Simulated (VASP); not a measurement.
# Lattice vibrations of CsPbCl3, part 2 of 4

How does the lattice of CsPbCl3 vibrate? The start is a cell from a database of measured crystal structures.

VASP 6.6.1; PBEsol; plane waves and PAW (Pb_d, Cs_sv, Cl).

So far. Step 2 (Relax the host): The run ended after 2 ionic steps, 0.001 eV below its first step, once forces and stress met EDIFFG = -0.02. The relaxed cell has a = 5.613 Å (conventional setting).

**3. Tight relaxation**

Force constants are second derivatives, so residual forces and stress must first be far smaller than in an ordinary relaxation. Mesh differs from the relaxation before, which can move the cell too.

The input, INCAR:

```
SYSTEM = CsPbCl3
PREC = Accurate
ENCUT = 350
EDIFF = 1E-08
NELM = 120
ISMEAR = 0
SIGMA = 0.05
LREAL = .FALSE.
ALGO = Fast
GGA = PS
NBANDS = 28
LORBIT = 11
LWAVE = .FALSE.
LCHARG = .FALSE.
KPAR = 4
LASPH = .TRUE.
IBRION = 1
NSW = 30
ISIF = 3
EDIFFG = -0.002
POTIM = 0.4
```

The input, POSCAR:

```
CsPbCl3
1.0
    5.6132470442      0.0000000000      0.0000000000
    0.0000000000      5.6132470442      0.0000000000
    0.0000000000      0.0000000000      5.6132470442
Pb Cs Cl
1 1 3
Direct
    0.5000000000      0.5000000000      0.5000000000
    0.0000000000      0.0000000000      0.0000000000
    0.5000000000      0.0000000000      0.5000000000
    0.0000000000      0.5000000000      0.5000000000
    0.5000000000      0.5000000000      0.0000000000
```

The input, KPOINTS:

```
Automatic mesh
0
Gamma
5 5 5
0 0 0
```

Potentials, in the order of the species: Pb_d, Cs_sv and Cl (PBE family, release 64).

Run with:

```bash
$ mpirun -np 4 vasp_std
```

What it wrote:

```text
[banner, memory and clock lines left out]
running    4 mpi-ranks, on    1 nodes
 distrk:  each k-point on    1 cores,    4 groups
 distr:  one band on    1 cores,    1 groups

 POSCAR found type information on POSCAR PbCsCl
 POSCAR found :  3 types and       5 ions
 [... a notice as in an earlier step ...]

 LDA part: xc-table for (Slater+PW92), standard interpolation
 POSCAR, INCAR and KPOINTS ok, starting setup
 FFT: planning ... GRIDC
 FFT: planning ... GRID_SOFT
 FFT: planning ... GRID
 WAVECAR not read
 entering main loop
       N       E                     dE             d eps       ncg     rms          rms(c)
DAV:   1     0.348666492001E+03    0.34867E+03   -0.15816E+04   560   0.106E+03
DAV:   2     0.182668994485E+02   -0.33040E+03   -0.32095E+03   724   0.291E+02
DAV:   3    -0.176940366855E+02   -0.35961E+02   -0.35759E+02   656   0.106E+02
DAV:   4    -0.190651689687E+02   -0.13711E+01   -0.13688E+01   784   0.274E+01
DAV:   5    -0.190949128976E+02   -0.29744E-01   -0.29731E-01   748   0.297E+00    0.536E+00
RMM:   6    -0.184144784133E+02    0.68043E+00   -0.12167E+00   580   0.477E+00    0.311E+00
RMM:   7    -0.183931806542E+02    0.21298E-01   -0.94992E-01   611   0.369E+00    0.169E+00
RMM:   8    -0.184028516273E+02   -0.96710E-02   -0.13575E-01   658   0.289E+00    0.537E-01
RMM:   9    -0.183935342166E+02    0.93174E-02   -0.40757E-02   662   0.122E+00    0.169E-01
RMM:  10    -0.183944222279E+02   -0.88801E-03   -0.95897E-03   692   0.562E-01    0.901E-02
RMM:  11    -0.183946989393E+02   -0.27671E-03   -0.14590E-03   657   0.226E-01    0.625E-02
RMM:  12    -0.183946992141E+02   -0.27482E-06   -0.31596E-04   615   0.103E-01    0.161E-02
RMM:  13    -0.183947068614E+02   -0.76473E-05   -0.77280E-05   730   0.517E-02    0.509E-03
RMM:  14    -0.183947083771E+02   -0.15156E-05   -0.13055E-05   712   0.198E-02    0.861E-03
RMM:  15    -0.183947087031E+02   -0.32599E-06   -0.31678E-06   655   0.970E-03    0.360E-03
RMM:  16    -0.183947090012E+02   -0.29811E-06   -0.78089E-07   671   0.476E-03    0.604E-04
RMM:  17    -0.183947089974E+02    0.38099E-08   -0.20623E-07   600   0.288E-03    0.277E-04
RMM:  18    -0.183947090002E+02   -0.28704E-08   -0.42615E-08   413   0.133E-03
   1 F= -.18394709E+02 E0= -.18394709E+02  d E =-.183947E+02
 BRION: g(F)=  0.000E+00 g(S)=  0.142E-03
 bond charge predicted
       N       E                     dE             d eps       ncg     rms          rms(c)
DAV:   1    -0.183959633945E+02   -0.12544E-02   -0.30534E-02   768   0.180E+00    0.192E-01
RMM:   2    -0.183949314734E+02    0.10319E-02   -0.19228E-03   560   0.365E-01    0.673E-02
RMM:   3    -0.183947858320E+02    0.14564E-03   -0.10243E-03   576   0.228E-01    0.320E-02
RMM:   4    -0.183947955921E+02   -0.97601E-05   -0.12284E-04   635   0.900E-02    0.133E-02
RMM:   5    -0.183948009504E+02   -0.53584E-05   -0.28934E-05   672   0.338E-02    0.447E-03
RMM:   6    -0.183948011330E+02   -0.18251E-06   -0.88886E-06   721   0.178E-02    0.514E-03
RMM:   7    -0.183948016744E+02   -0.54144E-06   -0.10382E-06   635   0.678E-03    0.208E-03
RMM:   8    -0.183948019102E+02   -0.23582E-06   -0.31182E-07   590   0.322E-03    0.539E-04
RMM:   9    -0.183948018127E+02    0.97545E-07   -0.50011E-08   470   0.176E-03    0.210E-04
RMM:  10    -0.183948018055E+02    0.71418E-08   -0.14010E-08   346   0.118E-03
   2 F= -.18394802E+02 E0= -.18394802E+02  d E =-.928053E-04
 BRION: g(F)=  0.133E-65 g(S)=  0.160E-04 retain N=  1 mean eig= 1.51
 eig:   1.505
 bond charge predicted
       N       E                     dE             d eps       ncg     rms          rms(c)
DAV:   1    -0.183951107539E+02   -0.30894E-03   -0.78072E-03   788   0.913E-01    0.972E-02
RMM:   2    -0.183948440292E+02    0.26672E-03   -0.49283E-04   560   0.185E-01    0.340E-02
RMM:   3    -0.183948070717E+02    0.36958E-04   -0.26166E-04   575   0.115E-01    0.162E-02
RMM:   4    -0.183948107577E+02   -0.36860E-05   -0.31267E-05   641   0.454E-02    0.681E-03
RMM:   5    -0.183948128439E+02   -0.20862E-05   -0.68516E-06   672   0.164E-02    0.225E-03
RMM:   6    -0.183948128456E+02   -0.17753E-08   -0.21450E-06   704   0.874E-03    0.245E-03
RMM:   7    -0.183948131147E+02   -0.26902E-06   -0.25469E-07   619   0.345E-03    0.103E-03
RMM:   8    -0.183948132380E+02   -0.12330E-06   -0.84117E-08   472   0.165E-03    0.276E-04
RMM:   9    -0.183948131830E+02    0.54924E-07   -0.12078E-08   345   0.109E-03    0.916E-05
RMM:  10    -0.183948131824E+02    0.65575E-09   -0.60460E-09   340   0.844E-04
   3 F= -.18394813E+02 E0= -.18394813E+02  d E =-.113769E-04
 BRION: g(F)=  0.424E-65 g(S)=  0.146E-09 retain N=  1 mean eig= 1.50
 eig:   1.501
 reached required accuracy - stopping structural energy minimisation
```

The job ended after 32 s (4 MPI ranks of AMD EPYC 7R43, shared host; peak memory 0.78 GiB).

OUTCAR, selected parts (step 3):

```text
  LATTYP: Found a simple cubic cell.
 ALAT       =     5.6132470442

The static configuration has the point symmetry O_h .

 Found     10 irreducible k-points:

   ENCUT  =  350.0 eV  25.72 Ry    5.07 a.u.   8.56  8.56  8.56*2*pi/ulx,y,z

   NELECT =      44.0000    total number of electrons

 E-fermi :   1.3329

 k-point     1 :       0.0000    0.0000    0.0000
  band No.  band energies     occupation
    ...
     18      -0.9389      2.00000
     19      -0.9389      2.00000
     20      -0.8307      2.00000
     21      -0.8307      2.00000
     22      -0.8307      2.00000
     23       4.9049      0.00000
     24       5.9043      0.00000
     25       5.9043      0.00000
     26       6.8060      0.00000
     27       6.8060      0.00000
    ...

 k-point     2 :       0.2000    0.0000    0.0000
  band No.  band energies     occupation
    ...
     18      -0.9744      2.00000
     19      -0.9744      2.00000
     20      -0.8695      2.00000
     21      -0.8695      2.00000
     22      -0.8038      2.00000
     23       5.2667      0.00000
     24       6.1641      0.00000
     25       6.1817      0.00000
     26       6.8003      0.00000
     27       6.9097      0.00000
    ...

  Total        0.0000793      0.0000793      0.0000793      0.0000000      0.0000000     -0.0000000
  in kB        0.0007205      0.0007205      0.0007205      0.0000000      0.0000000     -0.0000000
  external PRESSURE =       0.0007205 kB  Pullay stress =       0.0000000 kB

  energy-cutoff  :      350.00
  volume of cell :      176.38
      direct lattice vectors                 reciprocal lattice vectors
     5.608138790 -0.000000000 -0.000000000     0.178312277  0.000000000  0.000000000
    -0.000000000  5.608138790 -0.000000000     0.000000000  0.178312277  0.000000000
    -0.000000000 -0.000000000  5.608138790     0.000000000  0.000000000  0.178312277

 POSITION                                       TOTAL-FORCE (eV/Angst)
 -----------------------------------------------------------------------------------
      2.80407      2.80407      2.80407        -0.000000     -0.000000      0.000000
     -0.00000      0.00000      0.00000         0.000000      0.000000      0.000000
      2.80407     -0.00000      2.80407         0.000000      0.000000      0.000000
     -0.00000      2.80407      2.80407         0.000000      0.000000      0.000000
      2.80407      2.80407     -0.00000         0.000000      0.000000      0.000000
 -----------------------------------------------------------------------------------
    total drift:                                0.000000      0.000000      0.000000

  FREE ENERGIE OF THE ION-ELECTRON SYSTEM (eV)
  ---------------------------------------------------
  free  energy   TOTEN  =       -18.3948131824 eV

  energy  without entropy=      -18.3948131824  energy(sigma->0) =      -18.39481318

 total charge
# of ion       s       p       d       tot
------------------------------------------
    1        1.503   0.455   9.857  11.815
    2        1.849   4.703   0.012   6.564
    3        1.591   3.494   0.000   5.085
    4        1.591   3.494   0.000   5.085
    5        1.591   3.494   0.000   5.085
--------------------------------------------------
tot          8.124  15.641   9.868  33.633

[... 4 parts as in an earlier step ...]

[... 7 further parts left out ...]
```

CONTCAR:

```
CsPbCl3
   1.00000000000000
     5.6081387903876605   -0.0000000000000000   -0.0000000000000000
    -0.0000000000000000    5.6081387903876605   -0.0000000000000000
    -0.0000000000000000   -0.0000000000000000    5.6081387903876605
  Pb              Cs              Cl
     1     1     3
Direct
     0.5000000000000000    0.5000000000000000    0.5000000000000000
    -0.0000000000000000    0.0000000000000000    0.0000000000000000
     0.5000000000000000    0.0000000000000000    0.5000000000000000
     0.0000000000000000    0.5000000000000000    0.5000000000000000
     0.5000000000000000    0.5000000000000000    0.0000000000000000
```

Little changed from the start: no atom moved by 0.005 Å and no cell edge by 0.1 %.

This step gave:

- electronic cycles: 38
- free energy (TOTEN): -18.39 eV
- Fermi energy: 1.333 eV
- pressure: 7.21e-5 GPa
- gap on the k-mesh: 2.865 eV
- least direct gap on the k-mesh: 2.865 eV

The run ended after 3 ionic steps, 0.000 eV below its first step, once forces and stress met EDIFFG = -0.002.

(Part 2 of 4 ends here.)

[Lines on the potential files, build, host, timing and source positions are cut from VASP's logs without a mark.]

[Logs are printed without paths, hosts, clocks, repeated set-up lines and the standing remarks that a program may print on its own settings, such as how far it seeks lower states.]

[Hosts, paths, dates, database ids (printed as entryN), source tags and the programs' standing remarks are cut or masked in the printed files.]

[Runs that stopped without an error message from VASP are left out.]
